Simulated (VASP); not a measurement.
A run of VASP 6.6.1:

INCAR

```
PREC = Accurate ; ENCUT = 340
EDIFF = 1E-8 ; LREAL = False
LASPH = True ; LWAVE = False
LCHARG = False ; ALGO = Normal
NELM = 100 ; ISMEAR = 0
SIGMA = 0.01 ; EFERMI = MIDGAP
GGA = PE ; ELPH_MODE = TRANSPORT
ELPH_SCATTERING_APPROX = CRTA ; TRANSPORT_RELAXATION_TIME = 1E-14
ELPH_ISMEAR = -24 ; ELPH_SELFEN_TEMPS = 300 600
TRANSPORT_NEDOS = 2001 ; ELPH_FERMI_NEDOS = 2001
KPAR = 4 ; ELPH_SELFEN_MU_RANGE = -0.3 0.3 7
```

The input KPOINTS:

```
k-points
0
Gamma
  6 6 6
```

Contents of KPOINTS_ELPH:

```
Automatic mesh
0
Gamma
  31 31 31
  0 0 0
```

The input POSCAR:

```
InP
1.0
    0.0000000000      2.9305000000      2.9305000000
    2.9305000000      0.0000000000      2.9305000000
    2.9305000000      2.9305000000      0.0000000000
In P
1 1
Direct
    0.0000000000      0.0000000000      0.0000000000
    0.7500000000      0.7500000000      0.7500000000
```

Potentials or basis: VASP PAW PBE potentials, release 64 (In_d, P).

Run with:

```console
$ cat potpaw_PBE.64/In_d/POTCAR potpaw_PBE.64/P/POTCAR > POTCAR
$ mpirun -np 4 vasp_std > vasp.out
```

Hardware: 4 MPI ranks on AMD EPYC 9R14 (Zen 4), with other jobs on the host.

Estimate the wall time of this run.

It took 48 s on 4 MPI ranks on AMD EPYC 9R14 (Zen 4), on a shared host, peak memory 0.31 GiB a rank. Counts: scf iterations 17, k points 16.
